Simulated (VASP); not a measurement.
# Li5SbO5 (C2/m) in VASP: single point with r2SCAN

Aim: the single point of Li5SbO5 with r2SCAN.

Program: VASP 6.6.1. These are calculated values, not measurements. Logs are shortened: lines on timing, memory, paths and dates and some standing lists are left out, and cuts for length are marked.

### Step 1. The cell of the first run

It takes space group C2/m (No. 12, monoclinic). The conventional cell has a = 9.724 Å, b = 3.984 Å, c = 5.792 Å, α = 90.00°, β = 109.04°, γ = 90.00°. Within 3.1 Å of Li (site symmetry m) lie 5 O at 2.00 to 2.25 Å and 8 Li at 2.60 to 3.07 Å and 3 Sb at 2.86 to 3.00 Å. Within 2.7 Å of Li (site symmetry 2/m) lie 4 O at 1.95 to 2.12 Å and 2 Li at 2.63 Å. Li (site symmetry m) has 5 O at 1.94 to 2.37 Å and 6 Li at 2.62 to 2.74 Å within 2.8 Å. Within 2.6 Å of Sb (site symmetry 2/m) lie 6 O at 1.97 to 1.99 Å. Within 2.6 Å of O (site symmetry m) lie 5 Li at 1.94 to 2.04 Å and 1 Sb at 1.97 Å. Within 2.6 Å of O (site symmetry m) lie 5 Li at 1.95 to 2.12 Å and 1 Sb at 1.97 Å. Within 2.6 Å of O (site symmetry 2/m) lie 2 Sb at 1.99 Å and 4 Li at 2.25 to 2.37 Å.

### Step 2. Single point, r2SCAN

Input file POSCAR:

```
Li5SbO5
1.0
    4.8620000000     -1.9920000000      0.0000000000
    4.8620000000      1.9920000000      0.0000000000
   -1.8895100000      0.0000000000      5.4751300000
Li Sb O
5 1 5
Direct
    0.3101207443      0.3101207443      0.1405591446
    0.6898792557      0.6898792557      0.8594408554
    0.0000000000      0.0000000000      0.5000000000
    0.2858964598      0.2858964598      0.6552140668
    0.7141035402      0.7141035402      0.3447859332
    0.0000000000      0.0000000000      0.0000000000
    0.1439959136      0.1439959136      0.8262336443
    0.8560040864      0.8560040864      0.1737663557
    0.1569852061      0.1569852061      0.3175689652
    0.8430147939      0.8430147939      0.6824310348
    0.5000000000      0.5000000000      0.0000000000
```

Input file INCAR.step1:

```
SYSTEM = Li5SbO5
ALGO     = Normal         ! electronic algorithm
EDIFF    = 1E-4           ! SCF threshold, eV
ENCUT    = 520            ! plane-wave cutoff, eV
GGA      = PE             ! functional
ISMEAR   = -1             ! smearing method
LASPH    = .TRUE.         ! aspherical terms in the spheres
LCHARG   = .FALSE.        ! write CHGCAR
LREAL    = .FALSE.        ! projectors in reciprocal space
LWAVE    = .TRUE.         ! write WAVECAR
NBANDS   = 36             ! bands
NELM     = 100            ! most SCF steps
PREC     = Accurate       ! precision mode
SIGMA    = 0.02           ! smearing width, eV
```

Input file INCAR.step2:

```
SYSTEM = Li5SbO5
ALGO     = Normal         ! electronic algorithm
EDIFF    = 1E-6           ! SCF threshold, eV
ENCUT    = 520            ! plane-wave cutoff, eV
ISIF     = 2              ! what is computed and relaxed
ISMEAR   = -1             ! smearing method
ISTART   = 1            
LASPH    = .TRUE.         ! aspherical terms in the spheres
LCHARG   = .FALSE.        ! write CHGCAR
LMIXTAU  = .TRUE.       
LREAL    = .FALSE.        ! projectors in reciprocal space
LWAVE    = .FALSE.        ! write WAVECAR
METAGGA  = R2SCAN         ! meta-GGA
NBANDS   = 36             ! bands
NELM     = 100            ! most SCF steps
PREC     = Accurate       ! precision mode
SIGMA    = 0.02           ! smearing width, eV
```

Input file KPOINTS:

```
k-points
0
G
  6 6 4
  0 0 0
```

Potentials or basis: VASP PAW PBE potentials, release 64 (Li_sv, Sb, O).

Command:

```bash
$ cat potpaw_PBE.64/Li_sv/POTCAR potpaw_PBE.64/Sb/POTCAR potpaw_PBE.64/O/POTCAR > POTCAR
$ cp INCAR.step1 INCAR
$ mpirun -np 1 vasp_std > vasp.out
$ cp INCAR.step2 INCAR
$ mpirun -np 1 vasp_std > vasp.out
```

OUTCAR:

```text
SYSTEM = Li5SbO5
   EDIFF = 1E-6
   ENCUT = 520
   ISIF = 2
   ISMEAR = -1
   ISTART = 1
   LASPH = .TRUE.
   LREAL = .FALSE.
   METAGGA = R2SCAN
   NELM = 100
   PREC = Accurate

 ion  position               nearest neighbor table
   1  0.310  0.310  0.141-   7 2.00   8 2.04   8 2.04   9 2.07  11 2.25   2 2.60   2 2.60   6 2.86
                             6 3.00   6 3.00
   2  0.690  0.690  0.859-   8 2.00   7 2.04   7 2.04  10 2.07  11 2.25   1 2.60   1 2.60   6 2.86
                             6 3.00   6 3.00
   3  0.000  0.000  0.500-   7 1.95   8 1.95   9 2.12  10 2.12   6 2.90   6 2.90
   4  0.286  0.286  0.655-   7 1.94   9 1.95  10 2.06  10 2.06   6 3.09   6 3.09
   5  0.714  0.714  0.345-   8 1.94  10 1.95   9 2.06   9 2.06   6 3.09   6 3.09
   6  0.000  0.000  0.000-   9 1.97  10 1.97   7 1.97   8 1.97  11 1.99  11 1.99   1 2.86   2 2.86
                             3 2.90   3 2.90   1 3.00   2 3.00   1 3.00   2 3.00   5 3.09   5 3.09
   7  0.144  0.144  0.826-   4 1.94   3 1.95   6 1.97   1 2.00   2 2.04   2 2.04
   8  0.856  0.856  0.174-   5 1.94   3 1.95   6 1.97   2 2.00   1 2.04   1 2.04
   9  0.157  0.157  0.318-   4 1.95   6 1.97   5 2.06   5 2.06   1 2.07   3 2.12
  10  0.843  0.843  0.682-   5 1.95   6 1.97   4 2.06   4 2.06   2 2.07   3 2.12
  11  0.500  0.500  0.000-   6 1.99   6 1.99   1 2.25   2 2.25

  LATTYP: Found a base centered monoclinic cell.
 ALAT       =     9.7240000000
 B/A-ratio  =     0.4097079391
 C/A-ratio  =     0.5956399435
 COS(beta)  =    -0.3262273969

  Lattice vectors:

 A1 = (   4.8620000000,  -1.9920000000,   0.0000000000)
 A2 = (   4.8620000000,   1.9920000000,   0.0000000000)
 A3 = (  -1.8895100000,   0.0000000000,   5.4751300000)

Analysis of symmetry for initial positions (statically):
=====================================================================
 Subroutine PRICEL returns:
 Original cell was already a primitive cell.

 Routine SETGRP: Setting up the symmetry group for a
 base centered monoclinic supercell.

 Subroutine GETGRP returns: Found  4 space group operations
 (whereof  4 operations were pure point group operations)
 out of a pool of  4 trial point group operations.

The static configuration has the point symmetry C_2h.

Analysis of symmetry for dynamics (positions and initial velocities):
=====================================================================
 Subroutine PRICEL returns:
 Original cell was already a primitive cell.

 Routine SETGRP: Setting up the symmetry group for a
 base centered monoclinic supercell.

 Subroutine GETGRP returns: Found  4 space group operations
 (whereof  4 operations were pure point group operations)
 out of a pool of  4 trial point group operations.

The dynamic configuration has the point symmetry C_2h.

 Subroutine INISYM returns: Found  4 space group operations
 (whereof  4 operations are pure point group operations),
 and found     1 'primitive' translations

----------------------------------------------------------------------------------------

                                     Primitive cell

  volume of cell :     106.0544

  direct lattice vectors                    reciprocal lattice vectors
     4.862000000 -1.992000000  0.000000000     0.102838338 -0.251004016  0.035490311
     4.862000000  1.992000000  0.000000000     0.102838338  0.251004016  0.035490311
    -1.889510000  0.000000000  5.475130000     0.000000000  0.000000000  0.182644065

  length of vectors
     5.254246663  5.254246663  5.792002811     0.273565901  0.273565901  0.182644065

  position of ions in fractional coordinates (direct lattice)
     0.310120744  0.310120744  0.140559145
     0.689879256  0.689879256  0.859440855
     0.000000000  0.000000000  0.500000000
     0.285896460  0.285896460  0.655214067
     0.714103540  0.714103540  0.344785933
     0.000000000  0.000000000  0.000000000
     0.143995914  0.143995914  0.826233644
     0.856004086  0.856004086  0.173766356
     0.156985206  0.156985206  0.317568965
     0.843014794  0.843014794  0.682431035
     0.500000000  0.500000000  0.000000000

  ion indices of the primitive-cell ions
   primitive index   ion index
                 1           1
                 2           2
                 3           3
                 4           4
                 5           5
                 6           6
                 7           7
                 8           8
                 9           9
                10          10
                11          11

----------------------------------------------------------------------------------------

 KPOINTS: k-points

Automatic generation of k-mesh.
 Grid dimensions read from file:
 generate k-points for:    6    6    4

 Generating k-lattice:

  Cartesian coordinates                     Fractional coordinates (reciprocal lattice)
     0.017139723 -0.041834003  0.005915052     0.166666667  0.000000000  0.000000000
     0.017139723  0.041834003  0.005915052     0.000000000  0.166666667  0.000000000
     0.000000000  0.000000000  0.045661016     0.000000000  0.000000000  0.250000000

  Length of vectors
     0.045594317  0.045594317  0.045661016

  Shift w.r.t. Gamma in fractional coordinates (k-lattice)
     0.000000000  0.000000000  0.000000000

 Subroutine IBZKPT returns following result:
 ===========================================

 Found     47 irreducible k-points:

 Following reciprocal coordinates:
            Coordinates               Weight
  0.000000  0.000000  0.000000      1.000000
  0.166667  0.000000  0.000000      4.000000
  0.333333 -0.000000  0.000000      4.000000
  0.500000 -0.000000  0.000000      2.000000
  0.166667  0.166667  0.000000      2.000000
  0.333333  0.166667 -0.000000      4.000000
[... 16 lines left out ...]
 -0.333333  0.166667  0.250000      4.000000
 -0.166667  0.166667  0.250000      4.000000
 [... further k-points ...]
   k-points           NKPTS =     47   k-points in BZ     NKDIM =     47   number of bands    NBANDS=     36
   number of dos      NEDOS =    301   number of ions     NIONS =     11
   total plane-waves  NPLWV =  76800
   dimension x,y,z NGX =    40 NGY =   40 NGZ =   48
   dimension x,y,z NGXF=    80 NGYF=   80 NGZF=   96
   ions per type =               5   1   5
   NGX,Y,Z   is equivalent  to a cutoff of  12.66, 12.66, 13.78 a.u.
   NGXF,Y,Z  is equivalent  to a cutoff of  25.31, 25.31, 27.55 a.u.
 SYSTEM =  Li5SbO5
   PREC   = accura    normal or accurate (medium, high low for compatibility)
   ISTART =      1    job   : 0-new  1-cont  2-samecut
   ICHARG =      0    charge: 1-file 2-atom 10-const
   ISPIN  =      1    spin polarized calculation?
   LNONCOLLINEAR =      F non collinear calculations
   LSORBIT =      F    spin-orbit coupling
   LASPH  =      T    aspherical Exc in radial PAW
   ENCUT  =  520.0 eV  38.22 Ry    6.18 a.u.   9.77  9.77 10.77*2*pi/ulx,y,z
   NELM   =    100;   NELMIN=  2; NELMDL=  0     # of ELM steps
   EDIFF  = 0.1E-05   stopping-criterion for ELM
   LREAL  =      F    real-space projection
[... 7 lines left out ...]
   TEBEG  =    0.0;   TEEND  =   0.0 temperature during run
   PSTRESS=    0.0 pullay stress
   NELECT =      50.0000    total number of electrons
   NUPDOWN=      -1.0000    fix difference up-down
   EMIN   =  10.00;   EMAX   =-10.00  energy-range for DOS
   EFERMI =   0.00;   METHOD = LEGACY
   ISMEAR =    -1;   SIGMA  =   0.02  broadening in eV -4-tet -1-fermi 0-gaus
   EFERMI_NEDOS =   21; number of points for ismear=-14 and -15
   IALGO  =     38    algorithm
   IMIX   =      4    mixing-type and parameters
     AMIX     =   0.40;   BMIX     =  1.00
     AMIX_MAG =   1.60;   BMIX_MAG =  1.00
  volume/ion in A,a.u.               =       9.64        65.06
  Fermi-wavevector in a.u.,A,eV,Ry     =   1.274154  2.407802 22.088629  1.623468
  Thomas-Fermi vector in A             =   2.406938
   LORBIT       =      0    0 simple, 1 ext, 2 COOP (PROOUT), +10 PAW based schemes
   METAGGA = R2SCAN    functional components
   LHFCALC =     F    Hartree Fock is set to
   AEXX    =    0.0000 exact exchange contribution
   IVDW    =     0    specifies the selected vdW correction
   LEPSILON=     F    determine dielectric tensor
   LRPA    =     F    only Hartree local field effects (RPA)
 non-spin polarized calculation
  energy-cutoff  :      520.00
  volume of cell :      106.05
 maximum number of plane-waves:      2879
   NGX = 19   NGY = 19   NGZ = 21

 number of electron      50.0000005 magnetization

 Free energy of the ion-electron system (eV)
  ---------------------------------------------------
  ext. energy  EPLUGINS =         0.00000000
  ---------------------------------------------------
  free energy    TOTEN  =       -90.46394822 eV

  energy without entropy =      -90.46394822  energy(sigma->0) =      -90.46394822

 E-fermi :   2.9709     XC(G=0): -10.4509

 val. band max:        2.5406304191   @ k =   0.5000   0.5000   0.0000
 cond. band min:       6.4691587841   @ k =   0.0000   0.0000   0.0000
 fundamental gap:      3.9285283649
 Fermi energy:         2.9709006298

 k-point     1 :       0.0000    0.0000    0.0000
  band No.  band energies     occupation
      1     -41.9140      2.00000
      2     -41.6966      2.00000
      3     -41.6542      2.00000
      4     -41.5397      2.00000
      5     -41.5079      2.00000
      6     -16.8231      2.00000
[... 28 lines left out ...]
     35      15.5295      0.00000
     36      15.9459      0.00000

 k-point     2 :       0.1667    0.0000    0.0000
  band No.  band energies     occupation
      1     -41.9138      2.00000
      2     -41.6932      2.00000
      3     -41.6564      2.00000
      4     -41.5378      2.00000
      5     -41.5104      2.00000
      6     -16.6928      2.00000
[... 28 lines left out ...]
     35      15.3699      0.00000
     36      16.2804      0.00000

 k-point     3 :       0.3333   -0.0000    0.0000
  band No.  band energies     occupation
      1     -41.9134      2.00000
      2     -41.6842      2.00000
      3     -41.6629      2.00000
      4     -41.5326      2.00000
      5     -41.5168      2.00000
      6     -16.3172      2.00000
[... 28 lines left out ...]
     35      15.6004      0.00000
     36      16.3706      0.00000
[... 742 lines left out ...]
 k-point    23 :      -0.3333    0.1667    0.2500
  band No.  band energies     occupation
      1     -41.9133      2.00000
      2     -41.6728      2.00000
      3     -41.6727      2.00000
      4     -41.5253      2.00000
      5     -41.5249      2.00000
      6     -15.7947      2.00000
[... 28 lines left out ...]
     35      15.2711      0.00000
     36      15.8442      0.00000

 k-point    24 :      -0.1667    0.1667    0.2500
  band No.  band energies     occupation
      1     -41.9135      2.00000
      2     -41.6839      2.00000
      3     -41.6629      2.00000
      4     -41.5332      2.00000
      5     -41.5164      2.00000
      6     -16.3259      2.00000
[... 28 lines left out ...]
     35      15.6973      0.00000
     36      15.8068      0.00000

 [... further k-points ...]

------------------------ aborting loop because EDIFF is reached ----------------------------------------

  FORCE on cell =-STRESS in cart. coord.  units (eV):
  Direction    XX          YY          ZZ          XY          YZ          ZX
  --------------------------------------------------------------------------------------
  -------------------------------------------------------------------------------------
  Total       -0.4716018      0.6272414      0.1687706      0.0000000      0.0000000      0.1058426
  in kB       -7.1245475      9.4758154      2.5496385      0.0000000      0.0000000      1.5989775
  external PRESSURE =       1.6336355 kB  Pullay stress =       0.0000000 kB

 VOLUME and BASIS-vectors are now :
 -----------------------------------------------------------------------------
  energy-cutoff  :      520.00
  volume of cell :      106.05
      direct lattice vectors                 reciprocal lattice vectors
     4.862000000 -1.992000000  0.000000000     0.102838338 -0.251004016  0.035490311
     4.862000000  1.992000000  0.000000000     0.102838338  0.251004016  0.035490311
    -1.889510000  0.000000000  5.475130000     0.000000000  0.000000000  0.182644065

 POSITION                                       TOTAL-FORCE (eV/Angst)
 -----------------------------------------------------------------------------------
      2.75003      0.00000      0.76958         0.029614     -0.000000     -0.001048
      5.08446      0.00000      4.70555        -0.029614     -0.000000      0.001048
     -0.94476      0.00000      2.73757         0.000000      0.000000      0.000000
      1.54202      0.00000      3.58738         0.023285     -0.000000     -0.010713
      6.29247      0.00000      1.88775        -0.023285     -0.000000      0.010713
      0.00000      0.00000      0.00000         0.000000     -0.000000      0.000000
     -0.16096      0.00000      4.52374         0.051215     -0.000000      0.001127
      7.99545      0.00000      0.95139        -0.051215     -0.000000     -0.001127
      0.92647      0.00000      1.73873         0.019243     -0.000000      0.036321
      6.90802      0.00000      3.73640        -0.019243     -0.000000     -0.036321
      4.86200      0.00000      0.00000         0.000000     -0.000000      0.000000
 -----------------------------------------------------------------------------------
    total drift:                               -0.000000      0.000000      0.000000

  FREE ENERGIE OF THE ION-ELECTRON SYSTEM (eV)
  ---------------------------------------------------
  free  energy   TOTEN  =       -90.4639482193 eV

  energy  without entropy=      -90.4639482193  energy(sigma->0) =      -90.46394822
```

Run time: 8.8 min. Hardware: 1 thread of Intel Xeon 6975P-C (Granite Rapids), shared host; peak memory 0.37 GiB.

Results:

```
Free energy            : -90.4639 eV
Largest force          : 0.051 eV/Å
Band gap on the k mesh : 3.93 eV (least direct gap 4.23 eV)
```

Forces on the atoms (eV/Å):
```
Li   0.030  0.000 -0.001
Li  -0.030  0.000  0.001
Li   0.000  0.000  0.000
Li   0.023  0.000 -0.011
Li  -0.023  0.000  0.011
Sb   0.000  0.000  0.000
O    0.051  0.000  0.001
O   -0.051  0.000 -0.001
O    0.019  0.000  0.036
O   -0.019  0.000 -0.036
O    0.000  0.000  0.000
```

Caveat: the cutoff is under 1.25 times the usual one of these potentials, so pressure, stress and relaxed cells hold a basis-set (Pulay) error; the PAW data sets were made with another functional, which shifts forces and pressure a little; spin-orbit coupling is left out, which moves the levels of the heavy elements.
